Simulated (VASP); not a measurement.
# PbO (P4/nmm) in VASP: single point with HSE06

Aim: the single point of PbO with HSE06.

Program: VASP 6.6.1. These are calculated values, not measurements. Logs are shortened: lines on timing, memory, paths and dates and some standing lists are left out, and cuts for length are marked.

## Step 1: The cell of the first run

The structure is tetragonal, space group P4/nmm (No. 129). The conventional cell has a = 3.990 Å, b = 3.990 Å, c = 5.010 Å, α = 90.00°, β = 90.00°, γ = 90.00°. Within 3.1 Å of Pb (site symmetry 4mm) lie 4 O at 2.33 Å. O (site symmetry -4m2) has 4 Pb at 2.33 Å and 4 O at 2.82 Å within 3.1 Å.

## Step 2: Single point, HSE06

Contents of POSCAR:

```
PbO
1.0
    3.9900000000      0.0000000000      0.0000000000
    0.0000000000      3.9900000000      0.0000000000
    0.0000000000      0.0000000000      5.0100000000
Pb O
2 2
Direct
    0.5000000000      0.0000000000      0.7600000000
    0.0000000000      0.5000000000      0.2400000000
    0.5000000000      0.5000000000      0.0000000000
    0.0000000000      0.0000000000      0.0000000000
```

Contents of INCAR.step1:

```
PREC     = Accurate       # precision mode
ENCUT    = 520            # plane-wave cutoff, eV
EDIFF    = 1E-5           # SCF threshold, eV
ISMEAR   = 0              # smearing method
SIGMA    = 0.01           # smearing width, eV
LREAL    = F              # projectors in reciprocal space
LASPH    = T              # aspherical terms in the spheres
NELM     = 80             # most SCF steps
ALGO     = Normal         # electronic algorithm
ISIF     = 2              # what is computed and relaxed
LWAVE    = T              # write WAVECAR
GGA      = PE             # functional
NBANDS   = 28             # bands
LUSENCCL = F
```

Contents of INCAR.step2:

```
PREC     = Accurate       # precision mode
ENCUT    = 520            # plane-wave cutoff, eV
EDIFF    = 1E-7           # SCF threshold, eV
ISMEAR   = 0              # smearing method
SIGMA    = 0.01           # smearing width, eV
LREAL    = F              # projectors in reciprocal space
LASPH    = T              # aspherical terms in the spheres
NELM     = 80             # most SCF steps
ALGO     = Normal         # electronic algorithm
ISIF     = 2              # what is computed and relaxed
LWAVE    = F              # write WAVECAR
LCHARG   = T              # write CHGCAR
GGA      = PE             # functional
LHFCALC  = T              # exact exchange
HFSCREEN = 0.2079         # screening, 1/A
PRECFOCK = Normal       
LELF     = T              # ELF
LVHAR    = T            
ISTART   = 1            
NBANDS   = 28             # bands
LUSENCCL = F
```

Contents of KPOINTS:

```
regular mesh
0
Gamma
  4 4 3
```

Potentials or basis: VASP PAW PBE potentials, release 64 (Pb_d, O).

Command:

```console
$ cat potpaw_PBE.64/Pb_d/POTCAR potpaw_PBE.64/O/POTCAR > POTCAR
$ cp INCAR.step1 INCAR
$ mpirun -np 1 vasp_std > vasp.out
$ cp INCAR.step2 INCAR
$ mpirun -np 1 vasp_std > vasp.out
```

OUTCAR:

```text
PREC = Accurate
   ENCUT = 520
   EDIFF = 1E-7
   ISMEAR = 0
   LREAL = F
   LASPH = T
   NELM = 80
   ISIF = 2
   GGA = PE
   LHFCALC = T
   HFSCREEN = 0.2079
   PRECFOCK = Normal
   ISTART = 1

 ion  position               nearest neighbor table
   1  0.500  0.000  0.760-   3 2.33   4 2.33   3 2.33   4 2.33   2 3.71   2 3.71   2 3.71   2 3.71
                             2 3.84   2 3.84   2 3.84   2 3.84
   2  0.000  0.500  0.240-   3 2.33   4 2.33   4 2.33   3 2.33   1 3.71   1 3.71   1 3.71   1 3.71
                             1 3.84   1 3.84   1 3.84   1 3.84
   3  0.500  0.500  0.000-   1 2.33   2 2.33   1 2.33   2 2.33
   4  0.000  0.000  0.000-   1 2.33   2 2.33   2 2.33   1 2.33

  LATTYP: Found a simple tetragonal cell.
 ALAT       =     3.9900000000
 C/A-ratio  =     1.2556390977

  Lattice vectors:

 A1 = (   3.9900000000,   0.0000000000,   0.0000000000)
 A2 = (   0.0000000000,   3.9900000000,   0.0000000000)
 A3 = (   0.0000000000,   0.0000000000,   5.0100000000)

Analysis of symmetry for initial positions (statically):
=====================================================================
 Subroutine PRICEL returns:
 Original cell was already a primitive cell.

 Routine SETGRP: Setting up the symmetry group for a
 simple tetragonal supercell.

 Subroutine GETGRP returns: Found 16 space group operations
 (whereof  8 operations were pure point group operations)
 out of a pool of 16 trial point group operations.

The static configuration has the point symmetry D_2d.
 The point group associated with its full space group is D_4h.

Analysis of symmetry for dynamics (positions and initial velocities):
=====================================================================
 Subroutine PRICEL returns:
 Original cell was already a primitive cell.

 Routine SETGRP: Setting up the symmetry group for a
 simple tetragonal supercell.

 Subroutine GETGRP returns: Found 16 space group operations
 (whereof  8 operations were pure point group operations)
 out of a pool of 16 trial point group operations.

The dynamic configuration has the point symmetry D_2d.
 The point group associated with its full space group is D_4h.

 Subroutine INISYM returns: Found 16 space group operations
 (whereof  8 operations are pure point group operations),
 and found     1 'primitive' translations

----------------------------------------------------------------------------------------

                                     Primitive cell

  volume of cell :      79.7597

  direct lattice vectors                    reciprocal lattice vectors
     3.990000000  0.000000000  0.000000000     0.250626566  0.000000000  0.000000000
     0.000000000  3.990000000  0.000000000     0.000000000  0.250626566  0.000000000
     0.000000000  0.000000000  5.010000000     0.000000000  0.000000000  0.199600798

  length of vectors
     3.990000000  3.990000000  5.010000000     0.250626566  0.250626566  0.199600798

  position of ions in fractional coordinates (direct lattice)
     0.500000000  0.000000000  0.760000000
     0.000000000  0.500000000  0.240000000
     0.500000000  0.500000000  0.000000000
     0.000000000  0.000000000  0.000000000

  ion indices of the primitive-cell ions
   primitive index   ion index
                 1           1
                 2           2
                 3           3
                 4           4

----------------------------------------------------------------------------------------

 KPOINTS: regular mesh

Automatic generation of k-mesh.
 Grid dimensions read from file:
 generate k-points for:    4    4    3

 Generating k-lattice:

  Cartesian coordinates                     Fractional coordinates (reciprocal lattice)
     0.062656642  0.000000000  0.000000000     0.250000000  0.000000000  0.000000000
     0.000000000  0.062656642  0.000000000     0.000000000  0.250000000  0.000000000
     0.000000000  0.000000000  0.066533599     0.000000000  0.000000000  0.333333333

  Length of vectors
     0.062656642  0.062656642  0.066533599

  Shift w.r.t. Gamma in fractional coordinates (k-lattice)
     0.000000000  0.000000000  0.000000000

 Subroutine IBZKPT returns following result:
 ===========================================

 Found     12 irreducible k-points:

 Following reciprocal coordinates:
            Coordinates               Weight
  0.000000  0.000000  0.000000      1.000000
  0.250000  0.000000  0.000000      4.000000
  0.500000  0.000000  0.000000      2.000000
  0.250000  0.250000  0.000000      4.000000
  0.500000  0.250000  0.000000      4.000000
  0.500000  0.500000  0.000000      1.000000
  0.000000  0.000000  0.333333      2.000000
  0.250000  0.000000  0.333333      8.000000
  0.500000  0.000000  0.333333      4.000000
  0.250000  0.250000  0.333333      8.000000
  0.500000  0.250000  0.333333      8.000000
  0.500000  0.500000  0.333333      2.000000
   k-points           NKPTS =     12   k-points in BZ     NKDIM =     48   number of bands    NBANDS=     28
   number of dos      NEDOS =    301   number of ions     NIONS =      4
   total plane-waves  NPLWV =  36000
   dimension x,y,z NGX =    30 NGY =   30 NGZ =   40
   dimension x,y,z NGXF=    60 NGYF=   60 NGZF=   80
   ions per type =               2   2
   NGX,Y,Z   is equivalent  to a cutoff of  12.50, 12.50, 13.27 a.u.
   NGXF,Y,Z  is equivalent  to a cutoff of  25.00, 25.00, 26.55 a.u.
 SYSTEM =  unknown system
   PREC   = accura    normal or accurate (medium, high low for compatibility)
   ISTART =      1    job   : 0-new  1-cont  2-samecut
   ICHARG =      0    charge: 1-file 2-atom 10-const
   ISPIN  =      1    spin polarized calculation?
   LNONCOLLINEAR =      F non collinear calculations
   LSORBIT =      F    spin-orbit coupling
   LASPH  =      T    aspherical Exc in radial PAW
   ENCUT  =  520.0 eV  38.22 Ry    6.18 a.u.   7.42  7.42  9.32*2*pi/ulx,y,z
   NELM   =     80;   NELMIN=  2; NELMDL=  0     # of ELM steps
   EDIFF  = 0.1E-06   stopping-criterion for ELM
   LREAL  =      F    real-space projection
   EDIFFG = 0.1E-05   stopping-criterion for IOM
   NSW    =      0    number of steps for IOM
   IBRION =     -1    ionic relax: 0-MD 1-quasi-New 2-CG
   NFREE  =      0    steps in history (QN), initial steepest desc. (CG)
   ISIF   =      2    stress and relaxation
   ISYM   =      3    0-nonsym 1-usesym 2-fastsym
   POTIM  = 0.5000    time-step for ionic-motion
   TEBEG  =    0.0;   TEEND  =   0.0 temperature during run
   PSTRESS=    0.0 pullay stress
   NELECT =      40.0000    total number of electrons
   NUPDOWN=      -1.0000    fix difference up-down
   EMIN   =  10.00;   EMAX   =-10.00  energy-range for DOS
   EFERMI =   0.00;   METHOD = LEGACY
   ISMEAR =     0;   SIGMA  =   0.01  broadening in eV -4-tet -1-fermi 0-gaus
   EFERMI_NEDOS =   21; number of points for ismear=-14 and -15
   IALGO  =     38    algorithm
   IMIX   =      1    mixing-type and parameters
     AMIX     =   0.40;   BMIX     =  1.00
     AMIX_MAG =   1.60;   BMIX_MAG =  1.00
  volume/ion in A,a.u.               =      19.94       134.56
  Fermi-wavevector in a.u.,A,eV,Ry     =   1.300670  2.457909 23.017539  1.691741
  Thomas-Fermi vector in A             =   2.431853
   LORBIT       =      0    0 simple, 1 ext, 2 COOP (PROOUT), +10 PAW based schemes
   GGA     = PE    functional components
   LHFCALC =     T    Hartree Fock is set to
   PRECFOCK=normal    Normal, Fast or Accurate (Low or Medium for compatibility)
   ENCUT4O =  -1.0   cutoff for four orbital integrals eV
   NKREDX  =     1    reduce k-point grid by
   NKREDY  =     1    reduce k-point grid by
   NKREDZ  =     1    reduce k-point grid by
   AEXX    =    0.2500 exact exchange contribution
   HFSCREEN=    0.2079 screening length (either q_TF or 0.3 A-1)
   HFSCREENC=   0.2079 screening length for correlation (either q_TF or 0.3 A-1)
   ENCUTFOCK=  -1.0 apply spherical cutoff to Coloumb kernel
   IVDW    =     0    specifies the selected vdW correction
   LEPSILON=     F    determine dielectric tensor
   LRPA    =     F    only Hartree local field effects (RPA)
 non-spin polarized calculation
 Gauss-broadening in eV      SIGMA  =   0.01
  energy-cutoff  :      520.00
  volume of cell :       79.76
 maximum number of plane-waves:      2186
 NGX is ok and might be reduce to    30
  NGX = 24; NGY = 24; NGZ = 28

 number of electron      39.9999999 magnetization

 Free energy of the ion-electron system (eV)
  ---------------------------------------------------
  ext. energy  EPLUGINS =         0.00000000
  ---------------------------------------------------
  free energy    TOTEN  =       -26.44624130 eV

  energy without entropy =      -26.44624130  energy(sigma->0) =      -26.44624130

 E-fermi :   4.6741     XC(G=0):  -8.1225

 val. band max:        4.5668314617   @ k =   0.0000   0.0000   0.0000
 cond. band min:       6.3787236105   @ k =   0.5000   0.5000   0.0000
 fundamental gap:      1.8118921488
 Fermi energy:         4.6741338221

 k-point     1 :       0.0000    0.0000    0.0000
  band No.  band energies     occupation
      1     -15.7717      2.00000
      2     -15.1378      2.00000
      3     -13.0067      2.00000
      4     -13.0067      2.00000
      5     -12.9450      2.00000
      6     -12.9313      2.00000
[... 20 lines left out ...]
     27      12.9923      0.00000
     28      13.4995      0.00000

 k-point     2 :       0.2500    0.0000    0.0000
  band No.  band energies     occupation
      1     -15.6375      2.00000
      2     -15.1970      2.00000
      3     -12.9761      2.00000
      4     -12.9755      2.00000
      5     -12.9112      2.00000
      6     -12.8877      2.00000
[... 20 lines left out ...]
     27      13.4569      0.00000
     28      16.5324      0.00000

 k-point     3 :       0.5000    0.0000    0.0000
  band No.  band energies     occupation
      1     -15.3827      2.00000
      2     -15.3827      2.00000
      3     -12.9147      2.00000
      4     -12.9147      2.00000
      5     -12.9082      2.00000
      6     -12.9082      2.00000
[... 244 lines left out ...]
      3     -12.9215      2.00000
      4     -12.9215      2.00000
      5     -12.8661      2.00000
      6     -12.8661      2.00000
[... 20 lines left out ...]
     27      15.6728      0.00000
     28      15.6728      0.00000

 k-point    12 :       0.5000    0.5000    0.3333
  band No.  band energies     occupation
      1     -15.3470      2.00000
      2     -15.3470      2.00000
      3     -12.8770      2.00000
      4     -12.8770      2.00000
      5     -12.8286      2.00000
      6     -12.8286      2.00000
[... 20 lines left out ...]
     27      15.9698      0.00000
     28      15.9698      0.00000

------------------------ aborting loop because EDIFF is reached ----------------------------------------

  FORCE on cell =-STRESS in cart. coord.  units (eV):
  Direction    XX          YY          ZZ          XY          YZ          ZX
  --------------------------------------------------------------------------------------
  -------------------------------------------------------------------------------------
  Total       -0.3064327     -0.3064327     -0.4012704      0.0000000     -0.0000000      0.0000000
  in kB       -6.1554842     -6.1554842     -8.0605408      0.0000000     -0.0000000      0.0000000
  external PRESSURE =      -6.7905031 kB  Pullay stress =       0.0000000 kB

 VOLUME and BASIS-vectors are now :
 -----------------------------------------------------------------------------
  energy-cutoff  :      520.00
  volume of cell :       79.76
      direct lattice vectors                 reciprocal lattice vectors
     3.990000000  0.000000000  0.000000000     0.250626566  0.000000000  0.000000000
     0.000000000  3.990000000  0.000000000     0.000000000  0.250626566  0.000000000
     0.000000000  0.000000000  5.010000000     0.000000000  0.000000000  0.199600798

 POSITION                                       TOTAL-FORCE (eV/Angst)
 -----------------------------------------------------------------------------------
      1.99500      0.00000      3.80760        -0.000000      0.000000      0.588336
      0.00000      1.99500      1.20240        -0.000000      0.000000     -0.588336
      1.99500      1.99500      0.00000         0.000000      0.000000      0.000000
      0.00000      0.00000      0.00000        -0.000000      0.000000      0.000000
 -----------------------------------------------------------------------------------
    total drift:                                0.000000      0.000000     -0.000000

  FREE ENERGIE OF THE ION-ELECTRON SYSTEM (eV)
  ---------------------------------------------------
  free  energy   TOTEN  =       -26.4462413041 eV

  energy  without entropy=      -26.4462413041  energy(sigma->0) =      -26.44624130
```

Wall time 29 min (1 × NVIDIA H100 80GB with 1 thread of AMD EPYC 7R13 (Zen 3), shared host); peak memory 1.2 GiB.

What came out:

```yaml
Free_energy: -26.4462 eV
Pressure: -0.7 GPa
Largest_force: 0.588 eV/Å
Band_gap_on_the_k_mesh: 1.81 eV (least direct gap 3.21 eV)
```

Forces on the atoms (eV/Å):
```
Pb   0.000  0.000  0.588
Pb   0.000  0.000 -0.588
O    0.000  0.000  0.000
O    0.000  0.000  0.000
```

Caveat: the PAW data sets were made with another functional, which shifts forces and pressure a little; spin-orbit coupling is left out, which moves the levels of the heavy elements. A k mesh can miss the band edges.
